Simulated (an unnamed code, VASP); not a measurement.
**MnS (Rambergite) in two plane-wave programs**

Aim: how closely do two programs agree when they are given the same cell, functional and k mesh?

Main program and level: unnamed code; plane waves, with VASP 6.6.1 beside it; single point at PBEsol, DFT+U and single point at PBEsol, DFT+U, spin-orbit coupling.

The database entry behind the starting cell differs from later determinations by our own check (about 0.3 % short against later determinations), so it need not match the best structure at ambient conditions.

In doubt: warnings of the run leave room for a lower electronic state, so energies may not be the lowest and differences between runs may mislead.

## (1) The starting structure

The structure is hexagonal, space group P6_3mc (No. 186). The conventional cell has a = 3.976 Å, b = 3.976 Å, c = 6.432 Å, α = 90.00°, β = 90.00°, γ = 120.00°. Mn has 4 S at 2.41 to 2.48 Å nearest. Nearest to S lie 4 Mn at 2.41 to 2.48 Å. Farther neighbours and most contacts between anions are not listed.

## (2) the unnamed code: single point, PBEsol, DFT+U

The unnamed code runs on its default PAW (the set named soft_2) files.

A single point gives forces, pressure and levels at one fixed geometry, so differences don't come from the geometry; what else differs is listed under the comparison.

input.yaml

```yaml
crystal:
  lattice:
    - [3.976, 0.0, 0.0]
    - [-1.988, 3.4433170054, 0.0]
    - [0.0, 0.0, 6.432]
  atoms:
    - { symbol: Mn, position: [0.3333333333, 0.6666666667, 0.0], spin: 4.5 }
    - { symbol: Mn, position: [0.6666666667, 0.3333333333, 0.5], spin: 4.5 }
    - { symbol: S, position: [0.3333333333, 0.6666666667, 0.385] }
    - { symbol: S, position: [0.6666666667, 0.3333333333, 0.885] }
hamiltonian:
  xc: pbesol
  pseudopotentials: { kind: paw }
  hubbard: { sites: [{ species: Mn, l: d, u_eff: 4.0 }] }
magnetization:
  spin_polarized: true
kpoints:
  mp_grid: { grid: [10, 10, 6] }
scf:
  occupations: { method: fermi_dirac, width: 0.1 }
  n_extra_bands: 11
output:
  forces: true
  stress: true
  eigenvalues: true
```

The run is started by

```console
> dft run input.yaml --threads 4 --pin off --max-ram 9216MiB --backend cpu --events-out ev --progress --plain --runs-dir out
```

Numbers of over 12 decimals in the logs are rounded to 6 here.

The log of the run:

```text
Mn: projections on atomic orbitals take those of the free atom [Ne] 3s2 3p6 3d5 4s2, of charge +0.00 (hamiltonian.pseudopotentials.projection_atoms); the dataset's partial waves leave at most 9.0e-7 of an orbital's norm unspanned inside its sphere
S: projections on atomic orbitals take those of the free atom [Ne] 3s2 3p4, of charge +0.00 (hamiltonian.pseudopotentials.projection_atoms); the dataset's partial waves leave at most 1.6e-7 of an orbital's norm unspanned inside its sphere
scf.n_extra_bands = 11 over 21 filled bands (N_el = 42.0): the run solves 32 bands
Engine: dft, aarch64-unknown-linux-gnu
Pseudopotentials: kind: paw
Pseudopotential: Mn, paw, valence charge 15, recommended cutoff 420 eV (normal), Mn.paw
Pseudopotential: S, paw, valence charge 6, recommended cutoff 420 eV (normal), S.paw
Functional definition: PBEsol
  exchange = pbesol_x
  correlation = pbesol_c
Crystal: 4 atoms, lattice volume = 88.058 Å³
Basis set: ecut = 420 eV, 1761 PW (Γ), exchange–correlation on 54×54×90 points (8 copies of the dense FFT grid, shifted against one another)
Bands: 32, of which v1, the nominal top of the filled ones, is band 21 counted from 1 (20 counted from 0)
Symmetry: 12 space group operations
Space group: P63mc (ITA 186), of the structure as read, at distance tolerance 4.4e-5 Å
Magnetic group: BNS 186.203 (UNI 1433), of the structure as read, at distance tolerance 4.4e-5 Å
k-points: 56 of 600 (time reversal used)
Non-local potential: Mn, projectors of the file, l = 0: 3, l = 1: 2, l = 2: 3, l = 3: 1
Non-local potential: S, projectors of the file, l = 0: 2, l = 1: 2, l = 2: 2
PAW form: soft (Blöchl's): semilocal exchange-correlation on the pseudo side does not see the compensation charge
PAW frozen core: Mn, regenerated for the run's functional, and the local potential with it (the file was generated under x = pbe(κ = 0.804, μ = 0.219515), c = pbe(β = 0.066725))
PAW frozen core: S, regenerated for the run's functional, and the local potential with it (the file was generated under x = pbe(κ = 0.804, μ = 0.219515), c = pbe(β = 0.066725))
PAW one-centre angular grid: Mn, 590 points (default); XC on 64 Gauss nodes
PAW one-centre angular grid: S, 110 points (default); XC on 64 Gauss nodes
Initial density: superposition of atomic densities (chi_scale 0.1, normalization cell, long waves kept (reshape's long-wave potential 0.00 eV rms))
Starting moments: Σ|m| = 9 μB on 2 of 4 sites
Initial wavefunctions: pseudopotential atomic-orbital guess
Functional: x = pbesol(κ = 0.804, μ = 0.123457), c = pbesol(β = 0.046)
SCF iter   1: F=—  HF=-9507.360008 eV  |F-HF|=—  |Δ(HF+E_count)|=         —  Δρ=5.22e-2 (↑5.22e-2 ↓2.62e-2)  dr2=3.91e0  dr2_m=3.75e-1  M=9.997 μB ∫|m|=9.997 μB  β_m=1.00  ethr=3.10e-3  ⟨swp⟩=5.7  Hψ=14023  notcnv=0
preconditioner: auto → Resta (q_TF=auto, 2.412 Å⁻¹)  ε∞=5.3  [insulator: Δε(μ)=0.823 eV  Ē_g=9.702 eV  σ=0.100 eV  W_gap=0.94  n_scr=22 (ndim 8)  ℏωp=20.2 eV  f_vac=0.005  D(μ)=0.03/eV (n_scr^D=0)  ε∞_Penn≈5.3]
spin=Collinear: Resta preconditioning applied to the charge; magnetization (m = ρ↑ − ρ↓) channel mixes plain (no charge-response kernel on spin).
SCF iter   2: F=—  HF=-9507.017302 eV  |F-HF|=—  |Δ(HF+E_count)|=   3.43e-1  Δρ=1.78e-2 (↑1.78e-2 ↓1.23e-2)  dr2=8.39e-1  dr2_m=2.17e-2  M=10.000 μB ∫|m|=10.000 μB  β_m=1.00  ethr=3.10e-3  ⟨swp⟩=3.1  Hψ=7983  notcnv=0  defer=199
SCF iter   3: F=—  HF=-9507.060266 eV  |F-HF|=—  |Δ(HF+E_count)|=   4.30e-2  Δρ=7.70e-3 (↑7.70e-3 ↓6.29e-3)  dr2=1.90e-1  dr2_m=4.69e-3  M=10.000 μB ∫|m|=10.000 μB  β_m=1.00  ethr=2.00e-3  ⟨swp⟩=2.2  Hψ=5208  notcnv=0  defer=199
SCF iter   4: F=—  HF=-9507.139907 eV  |F-HF|=—  |Δ(HF+E_count)|=   7.96e-2  Δρ=3.50e-3 (↑3.50e-3 ↓2.03e-3)  dr2=1.67e-2  dr2_m=1.19e-3  M=10.000 μB ∫|m|=10.000 μB  β_m=1.00  ethr=4.53e-4  ⟨swp⟩=2.2  Hψ=6206  notcnv=0  defer=173
SCF iter   5: F=—  HF=-9507.194591 eV  |F-HF|=—  |Δ(HF+E_count)|=   5.47e-2  Δρ=1.35e-3 (↑1.35e-3 ↓1.34e-3)  dr2=4.02e-3  dr2_m=1.78e-4  M=10.000 μB ∫|m|=10.000 μB  β_m=1.00  ethr=3.97e-5  ⟨swp⟩=2.5  Hψ=5923  notcnv=0  defer=173
SCF iter   6: F=—  HF=-9507.215827 eV  |F-HF|=—  |Δ(HF+E_count)|=   2.12e-2  Δρ=6.98e-4 (↑6.98e-4 ↓4.53e-4)  dr2=5.84e-4  dr2_m=2.38e-5  M=10.000 μB ∫|m|=10.000 μB  β_m=1.00  ethr=9.57e-6  ⟨swp⟩=2.1  Hψ=4605  notcnv=0  defer=173
SCF iter   7: F=—  HF=-9507.226627 eV  |F-HF|=—  |Δ(HF+E_count)|=   1.08e-2  Δρ=2.12e-4 (↑2.10e-4 ↓2.12e-4)  dr2=1.07e-4  dr2_m=7.80e-6  M=10.000 μB ∫|m|=10.000 μB  β_m=0.30  ethr=1.39e-6  ⟨swp⟩=2.5  Hψ=6210  notcnv=0  defer=173
Mixer restart at iter 7: flushing history
spin-set hold released at iteration 7 (site moments contracting): the magnetisation degrees of freedom join the quasi-Newton model from the next iteration; the mixer history was flushed
SCF iter   8: F=—  HF=-9507.231803 eV  |F-HF|=—  |Δ(HF+E_count)|=   5.18e-3  Δρ=1.88e-4 (↑1.66e-4 ↓1.88e-4)  dr2=7.16e-5  dr2_m=1.84e-6  M=10.000 μB ∫|m|=10.000 μB  β_m=0.65  ethr=2.54e-7  ⟨swp⟩=2.0  Hψ=5145  notcnv=0  defer=173
SCF iter   9: F=—  HF=-9507.236952 eV  |F-HF|=—  |Δ(HF+E_count)|=   5.15e-3  Δρ=2.57e-4 (↑2.57e-4 ↓7.08e-5)  dr2=5.48e-5  dr2_m=8.91e-6  M=10.000 μB ∫|m|=10.000 μB  β_m=0.55  ethr=1.71e-7  ⟨swp⟩=2.0  Hψ=5888  notcnv=0  defer=173
SCF iter  10: F=—  HF=-9507.236934 eV  |F-HF|=—  |Δ(HF+E_count)|=   1.77e-5  Δρ=3.40e-5 (↑3.40e-5 ↓3.20e-5)  dr2=3.41e-6  dr2_m=4.18e-7  M=10.000 μB ∫|m|=10.000 μB  β_m=0.78  ethr=1.31e-7  ⟨swp⟩=2.2  Hψ=5741  notcnv=0  defer=173
SCF iter  11: F=—  HF=-9507.236940 eV  |F-HF|=—  |Δ(HF+E_count)|=   5.78e-6  Δρ=1.99e-5 (↑1.99e-5 ↓1.42e-5)  dr2=1.21e-6  dr2_m=5.89e-8  M=10.000 μB ∫|m|=10.000 μB  β_m=0.89  ethr=8.12e-9  ⟨swp⟩=2.0  Hψ=4457  notcnv=0  defer=173
SCF iter  12: F=-9507.236943 eV  HF=-9507.236942 eV  |F-HF|=1.31e-7  |Δ(HF+E_count)|=   2.45e-6  Δρ=3.87e-6 (↑3.87e-6 ↓3.74e-6)  dr2=8.58e-8  dr2_m=1.56e-9  M=10.000 μB ∫|m|=10.000 μB  ethr=2.38e-10  ⟨swp⟩=7.8  Hψ=15835  notcnv=0
SCF 1 converged in 12 iterations: F = -9507.236943 eV  dr2 = 8.58e-8
  greatest PAW one-centre occupation: 1.003 electrons in one spin orbital (limit 2), on the Mn atom at site 1 (counted from 0), in its partial waves of l = 1
WARN: an SCF from antiferromagnetic starting moments (-4.53, 4.53, 0.00, 0.00 Bohr magnetons, atom by atom) was not made, by what the run has read of turns of its moments that order reads lower: the deck asks for what bars it, or types moments that do (magnetization.spin_polarized, in the input reference, names some of the keys), or the run goes by scf.lower_state_search: light, the default, which as a rule tries one only behind a close that has lost an order of both signs, or on which an open d or half-filled 4f shell of a PAW file has lost a moment that was set nearer to Hund's than to what is left; [rest of the remark cut]
SCF converged after 12 iterations
Magnetization: 10.0000 μB (26.0000 up, 16.0000 down)
Absolute magnetization: 10.0000 μB (∫|ρ↑−ρ↓|, with the PAW one-centre terms)
Spin contamination: 0.0279 ħ² per cell (⟨S²⟩ above its minimum at these occupations)
Per-site moments (μB) at R_I (Å): [(4.333658, 0.994857), (4.333658, 0.994857), (0.048041, 0.994857), (0.048041, 0.994857)]
Free energy (F): -9507.236943 eV
Harris-Foulkes:  -9507.236942 eV  (|F-HF|=1.31e-7)
Internal energy: -9507.236911 eV  (E = F + TS)
E sigma→0 (E₀):  -9507.236927 eV
Entropy (-TS):   -0.000031 eV (-0.008 meV/atom)
Fermi energy:    7.760213 eV
--- Per-component energies (eV) ---
  E_band       = -741.212550
  E_kinetic    = 808.410438
  E_local      = -5599.228817  (includes V_loc(G=0)·N_el)
  E_nonlocal   = 563.818621
  E_hartree    = 2290.869770
  E_xc         = -411.741488
  E_vxc        = -456.571538  (∫ρ·V_xc dr)
  E_hubbard    = 1.124891  (on-site DFT+U / exact-exchange correction)
  E_vhub       = -18.704529  (the Hubbard potential's part of the band-sum identity)
  E_paw        = -3720.425323  (= ΣΔE_a)
  E_vpaw       = -620.669990  (= ΣTr[D̂ρ^β])
  E_aug_tail   = -0.000016  (compensation charges beyond the density's cutoff)
  E_ewald      = -3440.528187
  E_core_change = 0.463199  (= ΣΔE_core)
  E_smearing   = -0.000031  (= −TS)
  E_closure    = 0.000000  (closes the sum)
  Σ components = -9507.236943   (vs F -9507.236943, Δ=0.00e0)
--- Forces (eV/Å), atoms counted from 1 ---
  atom   1  Mn     0.00000000    -0.00000000     0.23532468
  atom   2  Mn     0.00000000     0.00000000     0.23532468
  atom   3  S     -0.00000000    -0.00000000    -0.23537705
  atom   4  S     -0.00000000     0.00000000    -0.23537705
  max |Σ_I F_I| component: 1.05e-4 eV/Å
--- Stress (GPa, compression-positive) ---
        3.005217       0.000000       0.000000
       -0.000000       3.005217       0.000000
        0.000000       0.000000       0.670690
  P = ⅓ Tr σ = 2.2270 GPa (22.270 kbar)
--- Band table (eV; the first three rows and the last of 112) ---
  k-point 0 ↑: bands = [... 17 lower, 1.7597, 1.9921, 1.9921, 2.4826, 6.1062, 6.1062, 6.9028, 7.0558, ... 7 higher]
  k-point 1 ↑: bands = [... 17 lower, 1.7805, 1.9821, 1.9821, 2.9129, 6.1653, 6.1653, 6.4219, 6.9874, ... 7 higher]
  k-point 2 ↑: bands = [... 17 lower, 1.8335, 1.9503, 1.9503, 3.7306, 5.5757, 6.3299, 6.3299, 6.8042, ... 7 higher]
  k-point 55 ↓: bands = [... 17 lower, 9.0527, 9.6488, 9.6488, 10.1021, 10.1021, 10.2086, 10.2086, 10.6266, ... 7 higher]
Occupation matrices written to <dir>
```

Wall time 12 s (4 threads of Arm Neoverse V1, shared host); peak memory 0.56 GiB; 43 s of CPU time.

The run ends at a pressure of 2.23 GPa, with forces up to 0.24 eV/Å.

(Part 1 of 3 ends here.)

[Lines on the potential files, build, host, timing and source positions are cut from VASP's logs without a mark.]

[Logs are printed without paths, hosts, clocks, repeated set-up lines and the standing remarks that a program may print on its own settings, such as how far it seeks lower states.]

[Hosts, paths, dates, database ids (printed as entryN), source tags and the programs' standing remarks are cut or masked in the printed files.]
